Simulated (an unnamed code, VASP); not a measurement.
**H2C4SCl2O2 (C2/c) in two plane-wave programs**

Aim: how closely do two programs agree when they are given the same cell, functional and k mesh? Of the first pair: The structure shown is the start of the unnamed-code relaxation below; VASP solves that cell, so the two are compared at the walk's first step.

Program: the unnamed code. Level of theory: plane waves, with VASP 6.6.1 beside it; PBE with D3(BJ). Results are calculated unless marked as measured.

## (1) Set-up

The cell holds 176 atoms: 32 H, 64 C, 16 S, 32 Cl and 32 O. Its edges and angles: a = 15.396 Å, b = 10.296 Å, c = 17.060 Å, α = 90.0°, β = 91.2°, γ = 88.8°. It derives from H2C4SCl2O2 (C2/c), repeated 2×1×2. As first built, before any earlier steps moved the atoms or strained the cell (in the runner's words): H2C4SCl2O2, space group C2/c, measured structure (Crystallography Open Database), 2 x 1 x 2 conventional cells; every coordinate displaced by a Gaussian of 0.01 A; bonds to H set to neutron lengths (C-H 1.089, N-H 1.015, O-H 0.983, B-H 1.19 A) where the measured ones are shorter.

## (2) the unnamed code: relaxation, PBE with D3(BJ)

The unnamed code runs on its default PAW (the set named soft_2) files.

The two programs are compared at the cell with which this relaxation starts, whose forces are those of its first step.

input.yaml reads:

```yaml
crystal:
  lattice:
    - [15.39462, 0.15466, -0.11443]
    - [0.10345, 10.29553, 0.00085]
    - [-0.21702, -0.00077, 17.05812]
  atoms:
    - { symbol: H, position: [0.32381, 0.33348, 0.08648] }
    - { symbol: H, position: [0.17695, 0.33319, 0.16335] }
    - { symbol: H, position: [0.07374, 0.8336, 0.08646] }
    - { symbol: H, position: [0.42629, 0.8335, 0.16348] }
    - { symbol: H, position: [0.17655, 0.66672, 0.41343] }
    - { symbol: H, position: [0.32346, 0.66679, 0.33663] }
    - { symbol: H, position: [0.42665, 0.16665, 0.41343] }
    - { symbol: H, position: [0.07352, 0.16652, 0.33656] }
    - { symbol: C, position: [0.07237, 0.0415, 0.0877] }
    - { symbol: C, position: [0.42778, 0.04139, 0.16226] }
    - { symbol: C, position: [0.32238, 0.54137, 0.08771] }
    - { symbol: C, position: [0.17801, 0.5411, 0.16211] }
    - { symbol: C, position: [0.4279, 0.95875, 0.41222] }
    - { symbol: C, position: [0.07224, 0.95861, 0.33777] }
    - { symbol: C, position: [0.17787, 0.45883, 0.41227] }
    - { symbol: C, position: [0.32224, 0.45888, 0.33785] }
    - { symbol: C, position: [0.04133, 0.92267, 0.10369] }
    - { symbol: C, position: [0.45874, 0.92253, 0.14625] }
    - { symbol: C, position: [0.29139, 0.42252, 0.10373] }
    - { symbol: C, position: [0.20921, 0.42237, 0.14611] }
    - { symbol: C, position: [0.459, 0.07753, 0.3962] }
    - { symbol: C, position: [0.04116, 0.07741, 0.35378] }
    - { symbol: C, position: [0.20894, 0.57763, 0.39623] }
    - { symbol: C, position: [0.29112, 0.57766, 0.35386] }
    - { symbol: S, position: [0.2501, 0.66341, 0.12491] }
    - { symbol: S, position: [0.00015, 0.16359, 0.12495] }
    - { symbol: S, position: [0.25009, 0.33667, 0.37508] }
    - { symbol: S, position: [3.0e-05, 0.83644, 0.37495] }
    - { symbol: Cl, position: [0.16294, 0.08929, 0.04099] }
    - { symbol: Cl, position: [0.33728, 0.0893, 0.20903] }
[... 140 atom lines left out ...]
    - { symbol: O, position: [0.95828, 0.23588, 0.56138] }
    - { symbol: O, position: [0.54174, 0.23583, 0.68869] }
    - { symbol: O, position: [0.79175, 0.26404, 0.93869] }
    - { symbol: O, position: [0.70845, 0.26404, 0.8114] }
    - { symbol: O, position: [0.5417, 0.76411, 0.93863] }
    - { symbol: O, position: [0.9583, 0.76428, 0.81139] }
kpoints:
  mp_grid: { grid: [1, 1, 1] }
hamiltonian:
  xc: pbe
  dispersion: d3bj
scf:
  occupations: { method: fixed }
output:
  forces: true
  eigenvalues: true
  stress: true
relax:
  f_tol: 0.05
  max_steps: 70
```

Command:

```sh
$ dft run input.yaml --threads 4 --pin off --max-ram 8192MiB --backend cpu --events-out ev --progress --plain --runs-dir out
```

Numbers of over 12 decimals in the logs are rounded to 6 here.

The log of the run:

```text
Warning: output.stress: scf.convergence.dr2_threshold = 1e-7 eV (the SCF's general default) is looser than the 1.08e-8 eV advised for a printed stress (1e-10 eV for each atom of the cell: 176, of which 108 are counted). What an SCF threshold leaves in a stress goes as its square root, and in the free energy as the threshold itself, and one threshold admits the most on a small cell: [figures from the program's tests c [...]
Engine: dft, aarch64-unknown-linux-gnu
Pseudopotentials: kind: paw
Pseudopotential: H, paw, valence charge 1, recommended cutoff 420 eV (normal), H.paw
Pseudopotential: C, paw, valence charge 4, recommended cutoff 420 eV (normal), C.paw
Pseudopotential: S, paw, valence charge 6, recommended cutoff 420 eV (normal), S.paw
Pseudopotential: Cl, paw, valence charge 7, recommended cutoff 420 eV (normal), Cl.paw
Pseudopotential: O, paw, valence charge 6, recommended cutoff 420 eV (normal), O.paw
Functional definition: PBE
  parameter kappa = 0.804
  parameter beta = 0.066725
  exchange = pbe_x(kappa = kappa, mu = beta*pi^2/3)
  correlation = pbe_c(beta = beta)
Crystal: 176 atoms, lattice volume = 2703.111 Å³
Basis set: ecut = 420 eV, 52875 PW (Γ), exchange–correlation on 216×144×240 points (8 copies of the dense FFT grid, shifted against one another)
Bands: 576, of which v1, the nominal top of the filled ones, is band 400 counted from 1 (399 counted from 0)
Symmetry: 1 space group operations
Space group: P1 (ITA 1), of the structure as read, at distance tolerance 1.4e-4 Å
k-points: 1
Non-local potential: H, projectors of the file, l = 0: 2, l = 1: 1
Non-local potential: C, projectors of the file, l = 0: 2, l = 1: 2, l = 2: 1
Non-local potential: S, projectors of the file, l = 0: 2, l = 1: 2, l = 2: 2
Non-local potential: Cl, projectors of the file, l = 0: 2, l = 1: 2, l = 2: 2
Non-local potential: O, projectors of the file, l = 0: 2, l = 1: 2, l = 2: 1
PAW form: soft (Blöchl's): semilocal exchange-correlation on the pseudo side does not see the compensation charge
PAW one-centre angular grid: H, 110 points (default); XC on 64 Gauss nodes
PAW one-centre angular grid: C, 110 points (default); XC on 64 Gauss nodes
PAW one-centre angular grid: S, 110 points (default); XC on 64 Gauss nodes
PAW one-centre angular grid: Cl, 110 points (default); XC on 64 Gauss nodes
PAW one-centre angular grid: O, 110 points (default); XC on 64 Gauss nodes
Initial density: superposition of atomic densities (neutral atoms: chi_scale 0, normalization atom), corrected by the library's trained network
Initial wavefunctions: pseudopotential atomic-orbital guess
Functional: x = pbe(κ = 0.804, μ = 0.219515), c = pbe(β = 0.066725)
SCF iter   1: F=—  HF=-83668.665159 eV  |F-HF|=—  |Δ(HF+E_count)|=         —  Δρ=6.54e-3  dr2=1.31e0  ethr=1.77e-3  ⟨swp⟩=5.0  Hψ=2247  notcnv=0  defer=162
preconditioner: auto → Resta (q_TF=auto, 2.227 Å⁻¹)  ε∞=3.1  [insulator: Δε(μ)=2.269 eV  Ē_g=13.541 eV  n_scr=502 (ndim 8)  ℏωp=19.8 eV  f_vac=0.141  ε∞_Penn≈3.1]
SCF iter   2: F=—  HF=-83668.287103 eV  |F-HF|=—  |Δ(HF+E_count)|=   3.78e-1  Δρ=3.47e-3  dr2=2.07e-1  ethr=1.63e-4  ⟨swp⟩=2.0  Hψ=906  notcnv=0  defer=171
SCF iter   3: F=—  HF=-83668.298752 eV  |F-HF|=—  |Δ(HF+E_count)|=   1.16e-2  Δρ=1.59e-3  dr2=6.05e-2  ethr=2.59e-5  ⟨swp⟩=3.0  Hψ=824  notcnv=0  defer=171
SCF iter   4: F=—  HF=-83668.299016 eV  |F-HF|=—  |Δ(HF+E_count)|=   2.64e-4  Δρ=4.13e-4  dr2=3.56e-3  ethr=7.57e-6  ⟨swp⟩=2.0  Hψ=818  notcnv=0  defer=173
SCF iter   5: F=—  HF=-83668.300575 eV  |F-HF|=—  |Δ(HF+E_count)|=   1.56e-3  Δρ=1.36e-4  dr2=4.31e-4  ethr=4.44e-7  ⟨swp⟩=2.0  Hψ=800  notcnv=0  defer=173
SCF iter   6: F=—  HF=-83668.300853 eV  |F-HF|=—  |Δ(HF+E_count)|=   2.78e-4  Δρ=4.45e-5  dr2=5.40e-5  ethr=5.38e-8  ⟨swp⟩=2.0  Hψ=704  notcnv=0  defer=174
SCF iter   7: F=-83668.300880 eV  HF=-83668.300881 eV  |F-HF|=8.12e-7  |Δ(HF+E_count)|=   2.76e-5  Δρ=1.92e-5  dr2=1.10e-5  ethr=6.75e-9  ⟨swp⟩=16.0  Hψ=4071  notcnv=0
[...]
- { symbol: S, position: [-0.000322222, 0.162847, 0.625427] }
    - { symbol: S, position: [0.250440, 0.337210, 0.874609] }
    - { symbol: S, position: [0.000387442, 0.837247, 0.874573] }
    - { symbol: Cl, position: [0.162096, 0.085080, 0.541140] }
    - { symbol: Cl, position: [0.336508, 0.092406, 0.708795] }
    - { symbol: Cl, position: [0.412074, 0.584964, 0.541105] }
    - { symbol: Cl, position: [0.086474, 0.592373, 0.708699] }
    - { symbol: Cl, position: [0.338009, 0.915075, 0.958827] }
    - { symbol: Cl, position: [0.163553, 0.907694, 0.791215] }
    - { symbol: Cl, position: [0.088008, 0.414986, 0.958872] }
    - { symbol: Cl, position: [0.413591, 0.407716, 0.791251] }
    - { symbol: O, position: [0.208208, 0.737065, 0.561850] }
    - { symbol: O, position: [0.291727, 0.733210, 0.689026] }
    - { symbol: O, position: [0.458265, 0.237146, 0.561983] }
    - { symbol: O, position: [0.041772, 0.233199, 0.689128] }
    - { symbol: O, position: [0.291902, 0.262949, 0.938083] }
    - { symbol: O, position: [0.208348, 0.266814, 0.810924] }
    - { symbol: O, position: [0.041824, 0.762941, 0.938042] }
    - { symbol: O, position: [0.458316, 0.766853, 0.810877] }
    - { symbol: H, position: [0.822459, 0.331028, 0.085072] }
    - { symbol: H, position: [0.675548, 0.334642, 0.161846] }
    - { symbol: H, position: [0.572393, 0.830907, 0.085103] }
    - { symbol: H, position: [0.925554, 0.834597, 0.161772] }
    - { symbol: H, position: [0.677629, 0.669042, 0.414916] }
    - { symbol: H, position: [0.824541, 0.665413, 0.338145] }
    - { symbol: H, position: [0.927640, 0.169006, 0.414970] }
    - { symbol: H, position: [0.574557, 0.165378, 0.338161] }
    - { symbol: C, position: [0.571560, 0.038770, 0.087561] }
    - { symbol: C, position: [0.927231, 0.042543, 0.161929] }
    - { symbol: C, position: [0.821543, 0.538893, 0.087503] }
    - { symbol: C, position: [0.677206, 0.542587, 0.161947] }
    - { symbol: C, position: [0.928509, 0.961145, 0.412478] }
    - { symbol: C, position: [0.572871, 0.957436, 0.338032] }
    - { symbol: C, position: [0.678529, 0.461178, 0.412476] }
    - { symbol: C, position: [0.822878, 0.457467, 0.338048] }
    - { symbol: C, position: [0.540193, 0.920816, 0.102828] }
    - { symbol: C, position: [0.958072, 0.922961, 0.145181] }
    - { symbol: C, position: [0.790225, 0.420915, 0.102788] }
    - { symbol: C, position: [0.708053, 0.422999, 0.145221] }
    - { symbol: C, position: [0.959854, 0.079118, 0.397227] }
    - { symbol: C, position: [0.542039, 0.077025, 0.354771] }
    - { symbol: C, position: [0.709858, 0.579152, 0.397197] }
    - { symbol: C, position: [0.792033, 0.577058, 0.354769] }
    - { symbol: S, position: [0.749649, 0.662857, 0.125407] }
    - { symbol: S, position: [0.499698, 0.162785, 0.125458] }
    - { symbol: S, position: [0.750424, 0.337206, 0.374582] }
    - { symbol: S, position: [0.500405, 0.837177, 0.374548] }
    - { symbol: Cl, position: [0.662101, 0.084885, 0.041200] }
    - { symbol: Cl, position: [0.836520, 0.092312, 0.208758] }
    - { symbol: Cl, position: [0.912063, 0.585062, 0.041129] }
    - { symbol: Cl, position: [0.586489, 0.592368, 0.208764] }
    - { symbol: Cl, position: [0.837977, 0.914985, 0.458837] }
    - { symbol: Cl, position: [0.663583, 0.907646, 0.291211] }
    - { symbol: Cl, position: [0.588009, 0.415019, 0.458854] }
    - { symbol: Cl, position: [0.913591, 0.407675, 0.291229] }
    - { symbol: O, position: [0.708190, 0.737122, 0.061933] }
    - { symbol: O, position: [0.791749, 0.733249, 0.189089] }
    - { symbol: O, position: [0.958228, 0.237124, 0.061952] }
    - { symbol: O, position: [0.541800, 0.233156, 0.189147] }
    - { symbol: O, position: [0.791860, 0.262945, 0.438069] }
    - { symbol: O, position: [0.708341, 0.266812, 0.310892] }
    - { symbol: O, position: [0.541839, 0.762874, 0.438019] }
    - { symbol: O, position: [0.958316, 0.766821, 0.310858] }
    - { symbol: H, position: [0.822422, 0.330970, 0.585070] }
    - { symbol: H, position: [0.675511, 0.334631, 0.661844] }
    - { symbol: H, position: [0.572450, 0.831005, 0.585102] }
    - { symbol: H, position: [0.925558, 0.834620, 0.661786] }
    - { symbol: H, position: [0.677594, 0.668993, 0.914936] }
    - { symbol: H, position: [0.824504, 0.665403, 0.838164] }
    - { symbol: H, position: [0.927659, 0.169089, 0.914983] }
    - { symbol: H, position: [0.574593, 0.165404, 0.838154] }
    - { symbol: C, position: [0.571572, 0.038868, 0.587557] }
    - { symbol: C, position: [0.927228, 0.042565, 0.661938] }
    - { symbol: C, position: [0.821531, 0.538835, 0.587495] }
    - { symbol: C, position: [0.677196, 0.542574, 0.661943] }
    - { symbol: C, position: [0.928517, 0.961227, 0.912497] }
    - { symbol: C, position: [0.572894, 0.957462, 0.838039] }
    - { symbol: C, position: [0.678515, 0.461128, 0.912491] }
    - { symbol: C, position: [0.822862, 0.457456, 0.838061] }
    - { symbol: C, position: [0.540226, 0.920899, 0.602821] }
    - { symbol: C, position: [0.958070, 0.922985, 0.645187] }
    - { symbol: C, position: [0.790200, 0.420867, 0.602786] }
    - { symbol: C, position: [0.708029, 0.422978, 0.645221] }
    - { symbol: C, position: [0.959866, 0.079196, 0.897240] }
    - { symbol: C, position: [0.542067, 0.077059, 0.854767] }
    - { symbol: C, position: [0.709831, 0.579111, 0.897215] }
    - { symbol: C, position: [0.792006, 0.577039, 0.854787] }
    - { symbol: S, position: [0.749654, 0.662819, 0.625402] }
    - { symbol: S, position: [0.499690, 0.162851, 0.625461] }
    - { symbol: S, position: [0.750420, 0.337175, 0.874591] }
    - { symbol: S, position: [0.500422, 0.837221, 0.874566] }
    - { symbol: Cl, position: [0.662105, 0.085014, 0.541196] }
    - { symbol: Cl, position: [0.836525, 0.092334, 0.708778] }
    - { symbol: Cl, position: [0.912052, 0.584982, 0.541116] }
    - { symbol: Cl, position: [0.586487, 0.592378, 0.708766] }
    - { symbol: Cl, position: [0.837981, 0.915077, 0.958853] }
    - { symbol: Cl, position: [0.663608, 0.907651, 0.791228] }
    - { symbol: Cl, position: [0.588003, 0.414946, 0.958872] }
    - { symbol: Cl, position: [0.913576, 0.407685, 0.791236] }
    - { symbol: O, position: [0.708209, 0.737101, 0.561928] }
    - { symbol: O, position: [0.791763, 0.733195, 0.689086] }
    - { symbol: O, position: [0.958230, 0.237150, 0.561963] }
    - { symbol: O, position: [0.541780, 0.233212, 0.689161] }
    - { symbol: O, position: [0.791861, 0.262911, 0.938074] }
    - { symbol: O, position: [0.708343, 0.266783, 0.810896] }
    - { symbol: O, position: [0.541856, 0.762930, 0.938041] }
    - { symbol: O, position: [0.958282, 0.766899, 0.810877] }
```

Wall time 3.8 min (4 threads of Arm Neoverse V2, shared host); peak memory 4 GiB.

Reading the cycles: dr2 is the Hartree energy of the density residual (eV), the measure of convergence; HF is the Harris–Foulkes estimate of the energy, which meets the free energy F at convergence.

## (3) VASP: single point, PBE with D3(BJ), start cell, pair 1

The same cell, functional and mesh now go to VASP, with its own data sets.

Lines of VASP's logs that name or quote its potential files are left out.

INCAR reads:

```
SYSTEM = H2C4SCl2O2
PREC = Accurate
ENCUT = 520
EDIFF = 1E-06
NELM = 120
ISMEAR = 0
SIGMA = 0.01
LREAL = Auto
ALGO = Normal
GGA = PE
IVDW = 12
NBANDS = 528
LORBIT = 11
LWAVE = .FALSE.
LCHARG = .FALSE.
ISIF = 2
LASPH = .TRUE.
GGA_COMPAT = .FALSE.
EFERMI = MIDGAP
NCORE = 4
```

POSCAR reads:

```
H2C4SCl2O2
1.0
   15.3946200000      0.1546600000     -0.1144300000
    0.1034500000     10.2955300000      0.0008500000
   -0.2170200000     -0.0007700000     17.0581200000
H C S Cl O
32 64 16 32 32
Direct
    0.3238124005      0.3334831488      0.0864790723
    0.1769502640      0.3331891270      0.1633512490
    0.0737418238      0.8336007630      0.0864591008
    0.4262887469      0.8334972617      0.1634806033
    0.1765519769      0.6667177709      0.4134298582
    0.3234620862      0.6667876795      0.3366283622
    0.4266479674      0.1666483385      0.4134324108
    0.0735200913      0.1665177542      0.3365594429
    0.3233418370      0.3333333639      0.5866189635
    0.1764299301      0.3335063053      0.6634087107
    0.0735088276      0.8334862476      0.5864188522
    0.4264310735      0.8335519398      0.6634194148
    0.1764095913      0.6665921794      0.9133609065
    0.3233322245      0.6667687436      0.8365770761
    0.4266669939      0.1666465898      0.9133528111
    0.0735279547      0.1666618823      0.8366790796
    0.8233976075      0.3334767612      0.0865885533
    0.6765125939      0.3336007369      0.1634195196
    0.5731620507      0.8331209229      0.0866202595
    0.9268180683      0.8333892487      0.1632388218
    0.6766505339      0.6665191198      0.4134607201
    0.8235010606      0.6665704908      0.3365708907
    0.9266477372      0.1665385839      0.4134098449
    0.5735189208      0.1666217013      0.3365720338
    0.8232696865      0.3333412469      0.5866193584
    0.6764110958      0.3335231078      0.6635091222
    0.5733296731      0.8333889099      0.5866119909
    0.9266773922      0.8333413469      0.6633281601
    0.6764971380      0.6663937041      0.9135323900
    0.8233801930      0.6665611464      0.8367013961
[... 140 atom lines left out ...]
    0.9582781737      0.2358814902      0.5613781162
    0.5417388558      0.2358251553      0.6886919969
    0.7917505618      0.2640437791      0.9386893503
    0.7084471489      0.2640423894      0.8113990974
    0.5416992241      0.7641125364      0.9386284741
    0.9582973064      0.7642845497      0.8113911919
```

KPOINTS reads:

```
Automatic mesh
0
Gamma
1 1 1
0 0 0
```

PAW data sets: H, C, S, Cl and O (PBE family, release 64).

Command:

```sh
$ mpirun -np 16 vasp_gam
```

The log of the run:

```text
[banner, memory and clock lines left out]
running   16 mpi-ranks, on    1 nodes
[...]
LDA part: xc-table for (Slater+PW92), standard interpolation
 POSCAR, INCAR and KPOINTS ok, starting setup
[...]
entering main loop
       N       E                     dE             d eps       ncg     rms          rms(c)
DAV:   1     0.845055132604E+04    0.84506E+04   -0.41888E+05  1056   0.143E+03
DAV:   2     0.164300728563E+02   -0.84341E+04   -0.80492E+04  1584   0.331E+02
DAV:   3    -0.108429904937E+04   -0.11007E+04   -0.10875E+04  1240   0.131E+02
DAV:   4    -0.111929162849E+04   -0.34993E+02   -0.34784E+02  1288   0.245E+01
[...]
DAV:  16    -0.100966028375E+04   -0.53965E-05   -0.59649E-06  1264   0.517E-03    0.127E-02
DAV:  17    -0.100966028638E+04   -0.26296E-05   -0.28485E-06   920   0.267E-03    0.405E-03
DAV:  18    -0.100966028727E+04   -0.88235E-06   -0.11466E-06   688   0.195E-03
   1 F= -.10282819E+04 E0= -.10282819E+04  d E =0.000000E+00
```

From OUTCAR (step 3):

```text
  FREE ENERGIE OF THE ION-ELECTRON SYSTEM (eV)
  ---------------------------------------------------
  free  energy   TOTEN  =     -1028.2818676104 eV

  energy  without entropy=    -1028.2818676104  energy(sigma->0) =    -1028.28186761
```

The run ends at a pressure of -0.45 GPa, with forces up to 0.57 eV/Å.

## (4) Differences

Known differences besides the potentials themselves: fixed occupations in the unnamed code, narrow Gaussian smearing in VASP; the cutoff is 420 eV in the unnamed code and 520 eV in VASP (PREC = Accurate, projectors in real space). Total energies have different zeros and are not compared.

Forces on 10 of the 176 atoms, those with the largest forces and the largest differences (eV/Å; atoms numbered as in POSCAR):

| atom | unnamed code x, y, z | VASP x, y, z |
| --- | --- | --- |
| C36 | -0.042, 0.423, 0.068 | -0.191, 0.515, 0.147 |
| C66 | -0.041, 0.422, 0.068 | -0.189, 0.514, 0.147 |
| C70 | 0.041, -0.424, -0.069 | 0.191, -0.514, -0.150 |
| C86 | 0.041, -0.424, -0.067 | 0.192, -0.515, -0.149 |
| S97 | 0.187, 0.006, 0.538 | 0.172, 0.164, 0.493 |
| S101 | 0.190, 0.003, 0.539 | 0.174, 0.156, 0.495 |
| S102 | 0.186, -0.001, 0.539 | 0.171, 0.157, 0.492 |
| O147 | -0.210, 0.220, -0.249 | -0.104, 0.106, -0.063 |
| O165 | 0.209, -0.220, 0.248 | 0.103, -0.104, 0.062 |
| O171 | -0.210, 0.222, -0.252 | -0.104, 0.105, -0.064 |

The forces differ by 84 meV/Å r.m.s., which is 37.0 % of the r.m.s. force of 0.228 eV/Å (both taken over all components).

## (5) the unnamed code: relaxation, PBE with D3(BJ)

This run makes the geometry at which the two programs are then compared.

The structure compared here is the end of the unnamed-code relaxation.

This is the run of step 2 again, met here at its other cell.

(Part 1 of 2 ends here.)

[Lines on the potential files, build, host, timing and source positions are cut from VASP's logs without a mark.]

[Logs are printed without paths, hosts, clocks, repeated set-up lines and the standing remarks that a program may print on its own settings, such as how far it seeks lower states.]

[Hosts, paths, dates, database ids (printed as entryN), source tags and the programs' standing remarks are cut or masked in the printed files.]

[VASP runs that did not converge can be left out without a line of their own.]
